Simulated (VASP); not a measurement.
# Ti2Sn (P6_3/mmc) in VASP: notebook

Ti2Sn is run at these levels: r2SCAN; tasks: single point, relaxation of cell and atoms.

Everything below comes from runs of VASP 6.6.1. Logs are shortened: lines on timing, memory, paths and dates and some standing lists are left out, and cuts for length are marked.

### Step 1. The cell of the first run

Symmetry: P6_3/mmc, No. 194, hexagonal system. Conventional cell: a = 4.794 Å, b = 4.794 Å, c = 5.698 Å, α = 90.00°, β = 90.00°, γ = 120.00°. Ti (site symmetry -6m2) has 5 Sn at 2.77 to 2.85 Å and 6 Ti at 3.11 Å within 3.6 Å. Ti (site symmetry -3m) has 8 Ti at 2.85 to 3.11 Å and 6 Sn at 3.11 Å within 3.8 Å. Within 3.6 Å of Sn (site symmetry -6m2) lie 11 Ti at 2.77 to 3.11 Å.

### Step 2. Single point, r2SCAN

Contents of POSCAR:

```
Ti2Sn
1.0
    4.7941670362      0.0000000000      0.0000000000
   -2.3970835181      4.1518704433      0.0000000000
    0.0000000000      0.0000000000      5.6981518300
Ti Sn
4 2
Direct
    0.3333333333      0.6666666667      0.7500000000
    0.6666666667      0.3333333333      0.2500000000
    0.0000000000      0.0000000000      0.0000000000
    0.0000000000      0.0000000000      0.5000000000
    0.3333333333      0.6666666667      0.2500000000
    0.6666666667      0.3333333333      0.7500000000
```

Contents of INCAR.step1:

```
SYSTEM = Ti2Sn
PREC = Accurate
ENCUT = 550
ISMEAR = -1
SIGMA = 0.1
LREAL = .False.
LASPH = .True.
NELM = 120
NBANDS = 47
GGA = PE
ALGO = Normal
EDIFF = 1E-5
LWAVE = .True.
LCHARG = .False.
GGA_COMPAT = .False.
```

Contents of INCAR.step2:

```
SYSTEM = Ti2Sn
PREC = Accurate
ENCUT = 550
EDIFF = 1E-6
ISMEAR = -1
SIGMA = 0.1
LREAL = .False.
LASPH = .True.
NELM = 120
ALGO = Normal
ISIF = 2
LWAVE = .False.
LCHARG = .False.
METAGGA = R2SCAN
LMIXTAU = .True.
NBANDS = 47
ISTART = 1
GGA_COMPAT = .False.
```

Contents of KPOINTS:

```
regular mesh
0
Gamma
  8 8 6
  0 0 0
```

Potentials or basis: VASP PAW PBE potentials, release 64 (Ti_sv, Sn_d).

The run is started by

```console
> cat potpaw_PBE.64/Ti_sv/POTCAR potpaw_PBE.64/Sn_d/POTCAR > POTCAR
> cp INCAR.step1 INCAR
> mpirun -np 1 vasp_std > vasp.out
> cp INCAR.step2 INCAR
> mpirun -np 1 vasp_std > vasp.out
```

OUTCAR:

```text
SYSTEM = Ti2Sn
   PREC = Accurate
   ENCUT = 550
   EDIFF = 1E-6
   ISMEAR = -1
   LREAL = .False.
   LASPH = .True.
   NELM = 120
   ISIF = 2
   METAGGA = R2SCAN
   ISTART = 1

 ion  position               nearest neighbor table
   1  0.333  0.667  0.750-   6 2.77   6 2.77   6 2.77   5 2.85   5 2.85
   2  0.667  0.333  0.250-   5 2.77   5 2.77   5 2.77   6 2.85   6 2.85
   3  0.000  0.000  0.000-   4 2.85   4 2.85   6 3.11   5 3.11   5 3.11   6 3.11   6 3.11   5 3.11

   4  0.000  0.000  0.500-   3 2.85   3 2.85   6 3.11   5 3.11   5 3.11   6 3.11   6 3.11   5 3.11

   5  0.333  0.667  0.250-   2 2.77   2 2.77   2 2.77   1 2.85   1 2.85   3 3.11   4 3.11   4 3.11
                             3 3.11   4 3.11   3 3.11
   6  0.667  0.333  0.750-   1 2.77   1 2.77   1 2.77   2 2.85   2 2.85   3 3.11   4 3.11   3 3.11
                             4 3.11   3 3.11   4 3.11

  LATTYP: Found a hexagonal cell.
 ALAT       =     4.7941670362
 C/A-ratio  =     1.1885593028

  Lattice vectors:

 A1 = (   4.7941670362,   0.0000000000,   0.0000000000)
 A2 = (  -2.3970835181,   4.1518704433,   0.0000000000)
 A3 = (   0.0000000000,   0.0000000000,   5.6981518300)

Analysis of symmetry for initial positions (statically):
=====================================================================
 Subroutine PRICEL returns:
 Original cell was already a primitive cell.

 Routine SETGRP: Setting up the symmetry group for a
 hexagonal supercell.

 Subroutine GETGRP returns: Found 24 space group operations
 (whereof 12 operations were pure point group operations)
 out of a pool of 24 trial point group operations.

The static configuration has the point symmetry D_3d.
 The point group associated with its full space group is D_6h.

Analysis of symmetry for dynamics (positions and initial velocities):
=====================================================================
 Subroutine PRICEL returns:
 Original cell was already a primitive cell.

 Routine SETGRP: Setting up the symmetry group for a
 hexagonal supercell.

 Subroutine GETGRP returns: Found 24 space group operations
 (whereof 12 operations were pure point group operations)
 out of a pool of 24 trial point group operations.
[... 100 lines left out ...]
 SYSTEM =  Ti2Sn
   PREC   = accura    normal or accurate (medium, high low for compatibility)
   ISTART =      1    job   : 0-new  1-cont  2-samecut
   ICHARG =      0    charge: 1-file 2-atom 10-const
   ISPIN  =      1    spin polarized calculation?
   LNONCOLLINEAR =      F non collinear calculations
   LSORBIT =      F    spin-orbit coupling
   LASPH  =      T    aspherical Exc in radial PAW
   ENCUT  =  550.0 eV  40.42 Ry    6.36 a.u.   9.17  9.17 10.90*2*pi/ulx,y,z
   NELM   =    120;   NELMIN=  2; NELMDL=  0     # of ELM steps
   EDIFF  = 0.1E-05   stopping-criterion for ELM
   LREAL  =      F    real-space projection
   EDIFFG = 0.1E-04   stopping-criterion for IOM
   NSW    =      0    number of steps for IOM
   IBRION =     -1    ionic relax: 0-MD 1-quasi-New 2-CG
   NFREE  =      0    steps in history (QN), initial steepest desc. (CG)
   ISIF   =      2    stress and relaxation
   ISYM   =      2    0-nonsym 1-usesym 2-fastsym
   POTIM  = 0.5000    time-step for ionic-motion
   TEBEG  =    0.0;   TEEND  =   0.0 temperature during run
   PSTRESS=    0.0 pullay stress
   NELECT =      76.0000    total number of electrons
   NUPDOWN=      -1.0000    fix difference up-down
   EMIN   =  10.00;   EMAX   =-10.00  energy-range for DOS
   EFERMI =   0.00;   METHOD = LEGACY
   ISMEAR =    -1;   SIGMA  =   0.10  broadening in eV -4-tet -1-fermi 0-gaus
   EFERMI_NEDOS =   21; number of points for ismear=-14 and -15
   IALGO  =     38    algorithm
   IMIX   =      4    mixing-type and parameters
     AMIX     =   0.40;   BMIX     =  1.00
     AMIX_MAG =   1.60;   BMIX_MAG =  1.00
  volume/ion in A,a.u.               =      18.90       127.57
  Fermi-wavevector in a.u.,A,eV,Ry     =   1.432570  2.707164 27.922630  2.052255
  Thomas-Fermi vector in A             =   2.552183
   LORBIT       =      0    0 simple, 1 ext, 2 COOP (PROOUT), +10 PAW based schemes
   METAGGA = R2SCAN    functional components
   LHFCALC =     F    Hartree Fock is set to
   AEXX    =    0.0000 exact exchange contribution
   IVDW    =     0    specifies the selected vdW correction
   LEPSILON=     F    determine dielectric tensor
   LRPA    =     F    only Hartree local field effects (RPA)
 non-spin polarized calculation
  energy-cutoff  :      550.00
  volume of cell :      113.42
 maximum number of plane-waves:      3346
 NGX is ok and might be reduce to    40
   NGX = 19   NGY = 19   NGZ = 21

 number of electron      76.0000005 magnetization

 Free energy of the ion-electron system (eV)
  ---------------------------------------------------
  ext. energy  EPLUGINS =         0.00000000
  ---------------------------------------------------
  free energy    TOTEN  =      -103.55713171 eV

  energy without entropy =     -103.42419284  energy(sigma->0) =     -103.49066227

 E-fermi :   9.3782     XC(G=0): -12.4318

 val. band max:        9.3431839517   @ k =   0.5000  -0.0000   0.1667
 cond. band min:       9.4900028231   @ k =   0.0000   0.0000   0.3333
 fundamental gap:      0.1468188714
 Fermi energy:         9.3781651420

 k-point     1 :       0.0000    0.0000    0.0000
  band No.  band energies     occupation
      1     -50.0593      2.00000
      2     -50.0526      2.00000
      3     -49.8720      2.00000
      4     -49.8236      2.00000
      5     -25.4287      2.00000
      6     -25.4066      2.00000
[... 1189 lines left out ...]
     46      11.1927      0.00000
     47      11.3178      0.00000

 [... further k-points ...]
[... 5 lines left out ...]
  --------------------------------------------------------------------------------------
  -------------------------------------------------------------------------------------
  Total       -2.9399629     -2.9399629     -2.8462325      0.0000000     -0.0000000      0.0000000
  in kB      -41.5299553    -41.5299553    -40.2059184      0.0000000     -0.0000000      0.0000000
  external PRESSURE =     -41.0886096 kB  Pullay stress =       0.0000000 kB

 VOLUME and BASIS-vectors are now :
 -----------------------------------------------------------------------------
  energy-cutoff  :      550.00
  volume of cell :      113.42
      direct lattice vectors                 reciprocal lattice vectors
     4.794167036  0.000000000  0.000000000     0.208586808  0.120427650  0.000000000
    -2.397083518  4.151870443  0.000000000     0.000000000  0.240855300  0.000000000
     0.000000000  0.000000000  5.698151830     0.000000000  0.000000000  0.175495499

 POSITION                                       TOTAL-FORCE (eV/Angst)
 -----------------------------------------------------------------------------------
     -0.00000      2.76791      4.27361         0.000000     -0.000000      0.000000
      2.39708      1.38396      1.42454        -0.000000      0.000000      0.000000
      0.00000      0.00000      0.00000        -0.000000      0.000000      0.000000
      0.00000      0.00000      2.84908        -0.000000      0.000000      0.000000
     -0.00000      2.76791      1.42454         0.000000      0.000000     -0.000000
      2.39708      1.38396      4.27361        -0.000000      0.000000      0.000000
 -----------------------------------------------------------------------------------
    total drift:                               -0.000000      0.000000     -0.000000

  FREE ENERGIE OF THE ION-ELECTRON SYSTEM (eV)
  ---------------------------------------------------
  free  energy   TOTEN  =      -103.5571317095 eV

  energy  without entropy=     -103.4241928394  energy(sigma->0) =     -103.49066227
```

Wall time 21 min (1 thread of Oxide Virtual Turin-like, shared host); peak memory 0.37 GiB.

Results:

```yaml
Free_energy: -103.5571 eV
Pressure: -4.1 GPa
```

Caveat: the cell stands under tension; the PAW data sets were made with another functional, which shifts forces and pressure a little; spin-orbit coupling is left out, which moves the levels of the heavy elements.

### Step 3. Single point, r2SCAN

This run uses another cell than the first one, of 19.27 Å³/atom.

Changes to POSCAR since step 2:

```diff
@@ -2,5 +2,5 @@
 1.0
-    4.7941670362      0.0000000000      0.0000000000
-   -2.3970835181      4.1518704433      0.0000000000
-    0.0000000000      0.0000000000      5.6981518300
+    4.8247039571      0.0000000000      0.0000000000
+   -2.4123519785      4.1783161925      0.0000000000
+    0.0000000000      0.0000000000      5.7344467700
 Ti Sn
```

Contents of INCAR.step1:

```
SYSTEM = Ti2Sn
PREC = Accurate
ENCUT = 550
ISMEAR = -1
SIGMA = 0.1
LREAL = .FALSE.
LASPH = .TRUE.
NELM = 120
NBANDS = 47
GGA = PE
ALGO = Normal
EDIFF = 1E-5
LWAVE = .TRUE.
LCHARG = .FALSE.
GGA_COMPAT = .FALSE.
```

Contents of INCAR.step2:

```
SYSTEM = Ti2Sn
PREC = Accurate
ENCUT = 550
EDIFF = 1E-6
ISMEAR = -1
SIGMA = 0.1
LREAL = .FALSE.
LASPH = .TRUE.
NELM = 120
ALGO = Normal
ISIF = 2
LWAVE = .FALSE.
LCHARG = .FALSE.
METAGGA = R2SCAN
LMIXTAU = .TRUE.
NBANDS = 47
ISTART = 1
GGA_COMPAT = .FALSE.
```

Contents of KPOINTS:

```
regular mesh
0
G
  8 8 6
  0 0 0
```

Potentials or basis: VASP PAW PBE potentials, release 64 (Ti_sv, Sn_d).

The run is started by

```console
> cat potpaw_PBE.64/Ti_sv/POTCAR potpaw_PBE.64/Sn_d/POTCAR > POTCAR
> cp INCAR.step1 INCAR
> mpirun -np 1 vasp_std > vasp.out
> cp INCAR.step2 INCAR
> mpirun -np 1 vasp_std > vasp.out
```

Run time: 24 min. Hardware: 1 thread of Oxide Virtual Turin-like, shared host; peak memory 0.37 GiB.

The run converged. Its results:

```yaml
Free_energy: -103.4891 eV
Pressure: -6.0 GPa
```

Stress tensor (GPa, compression positive):
```
-6.08  0.00  0.00
 0.00 -6.08  0.00
 0.00  0.00 -5.85
```

Levels at points of the mesh, in eV from the Fermi level:
```csv
k point,band 36,band 37,band 38,band 39,band 40,band 41
"(0.00, 0.00, 0.00)",-1.07,-1.01,-1.01,0.96,0.96,1.16
"(0.50, 0.00, 0.00)",-0.70,-0.53,-0.12,0.34,0.40,0.45
"(0.00, 0.00, 0.50)",-0.71,-0.71,-0.71,0.54,0.54,1.69
"(0.50, 0.00, 0.50)",-0.67,-0.41,-0.41,0.33,0.33,0.83
```

Caveat: the cell stands under tension; the PAW data sets were made with another functional, which shifts forces and pressure a little; spin-orbit coupling is left out, which moves the levels of the heavy elements.

### Step 4. Relaxation of cell and atoms, r2SCAN

This run uses another cell than the first one, of 17.81 Å³/atom.

Contents of POSCAR:

```
Ti2Sn
1.0
    4.6530000000      0.0000000000      0.0000000000
   -2.3265000000      4.0296162000      0.0000000000
    0.0000000000      0.0000000000      5.7000000000
Ti Sn
4 2
Direct
    0.3333333300      0.6666666700      0.7500000000
    0.6666666700      0.3333333300      0.2500000000
    0.0000000000      0.0000000000      0.0000000000
    0.0000000000      0.0000000000      0.5000000000
    0.3333333300      0.6666666700      0.2500000000
    0.6666666700      0.3333333300      0.7500000000
```

Contents of INCAR.step1:

```
ALGO     = Normal         # electronic algorithm
EDIFF    = 1E-5           # SCF threshold, eV
EDIFFG   = -0.005         # ionic threshold
ENCUT    = 550            # plane-wave cutoff, eV
GGA      = PE             # functional
GGA_COMPAT= F            
IBRION   = 2              # ionic algorithm
ISIF     = 3              # what is computed and relaxed
ISMEAR   = -1             # smearing method
KPAR     = 4            
LASPH    = T              # aspherical terms in the spheres
LCHARG   = F              # write CHGCAR
LREAL    = F              # projectors in reciprocal space
LWAVE    = T              # write WAVECAR
NELM     = 120            # most SCF steps
NELMIN   = 4            
NSW      = 100            # ionic steps
PREC     = Accurate       # precision mode
SIGMA    = 0.1            # smearing width, eV
```

Contents of INCAR.step2:

```
ALGO     = Normal         # electronic algorithm
EDIFF    = 1E-7           # SCF threshold, eV
EDIFFG   = -0.01          # ionic threshold
ENCUT    = 550            # plane-wave cutoff, eV
GGA_COMPAT= F            
IBRION   = 2              # ionic algorithm
ISIF     = 3              # what is computed and relaxed
ISMEAR   = -1             # smearing method
ISTART   = 1            
KPAR     = 4            
LASPH    = T              # aspherical terms in the spheres
LCHARG   = F              # write CHGCAR
LMIXTAU  = T            
LREAL    = F              # projectors in reciprocal space
LWAVE    = F              # write WAVECAR
METAGGA  = R2SCAN         # meta-GGA
NELM     = 120            # most SCF steps
NELMIN   = 4            
NSW      = 80             # ionic steps
PREC     = Accurate       # precision mode
SIGMA    = 0.1            # smearing width, eV
```

Contents of KPOINTS:

```
k-points
0
Gamma
  8 8 6
```

The run is started by

```console
> cat potpaw_PBE.64/Ti_sv/POTCAR potpaw_PBE.64/Sn_d/POTCAR > POTCAR
> cp INCAR.step1 INCAR
> mpirun -np 4 vasp_std > vasp.out
> cp INCAR.step2 INCAR
> mpirun -np 4 vasp_std > vasp.out
```

Run time: 44 min. Hardware: 4 MPI ranks of Oxide Virtual Turin-like, shared host; peak memory 0.36 GiB.

Results (log left out):

```
Free energy                           : -103.6078 eV
Relaxed volume                        : 18.23 Å³/atom
Relaxed cell                          : a = 4.737 Å, b = 4.737 Å, c = 5.628 Å, α = 90.00°, β = 90.00°, γ = 120.00°
Space group after relaxing (to 0.1 Å) : P6_3/mmc (No. 194)
Energy gained by relaxing             : 12.1 meV/atom
Ionic steps                           : 5
Pressure after relaxing               : 0.0 GPa
```

The path:
| step | energy change (eV) | largest force (eV/Å) | pressure (GPa) | volume (Å³) |
| --- | --- | --- | --- | --- |
| 1 | 0.0000 | 0.0000 | 3.25 | 106.87 |
| 2 | -0.0363 | 0.0000 | -3.29 | 112.51 |
| 3 | -0.0672 | 0.0000 | -0.85 | 110.17 |
| 4 | -0.0719 | 0.0000 | 0.26 | 109.11 |
| 5 | -0.0725 | 0.0000 | -0.02 | 109.37 |

Final structure:
```
CELL_PARAMETERS angstrom
4.73712 0.00000 0.00000
-2.36856 4.10247 0.00000
0.00000 0.00000 5.62788
ATOMIC_POSITIONS crystal
Ti 0.33333 0.66667 0.75000
Ti 0.66667 0.33333 0.25000
Ti 0.00000 0.00000 0.00000
Ti 0.00000 0.00000 0.50000
Sn 0.33333 0.66667 0.25000
Sn 0.66667 0.33333 0.75000
```

Levels at points of the mesh, in eV from the Fermi level:
```
           k point  band 34  band 35  band 36  band 37  band 38  band 39  band 40  band 41  band 42  band 43
(0.00, 0.00, 0.00)    -1.45    -1.17    -1.17    -1.07    -1.07     1.02     1.02     1.26     1.49     2.13
(0.50, 0.00, 0.00)    -1.93    -1.85    -0.76    -0.58    -0.15     0.36     0.41     0.48     0.50     1.17
(0.00, 0.00, 0.50)    -2.63    -0.76    -0.76    -0.76    -0.76     0.66     0.66     1.81     1.81     1.81
(0.50, 0.00, 0.50)    -2.40    -0.70    -0.70    -0.45    -0.45     0.35     0.35     0.88     0.88     1.52
```

Caveat: the PAW data sets were made with another functional, which shifts forces and pressure a little; spin-orbit coupling is left out, which moves the levels of the heavy elements. Zero-point motion and thermal expansion aren't in these numbers.

### Step 5. Summary

```tsv
task	cell	pressure (GPa)
single point	a = 4.794, b = 4.794, c = 5.698 Å, angles 90.0, 90.0, 120.0°, 6 atoms	-4.1
single point	a = 4.825, b = 4.825, c = 5.734 Å, angles 90.0, 90.0, 120.0°, 6 atoms	-6.0
relaxation of cell and atoms	relaxed from a = 4.653, b = 4.653, c = 5.700 Å, angles 90.0, 90.0, 120.0°, 6 atoms	0.0
```

Alike in all rows: level r2SCAN; potentials or basis VASP PAW PBE potentials, release 64 (Ti_sv, Sn_d); no spin polarisation; k mesh 8 × 8 × 6; cutoff (eV) 550; smearing fermi-dirac 0.1 eV.

Caveats: the PAW data sets were made with another functional, which shifts forces and pressure a little; spin-orbit coupling is left out, which moves the levels of the heavy elements; the cell stands under tension (at least some runs).

Total energies depend on the potentials used, so only differences within one code and one set of settings carry meaning.
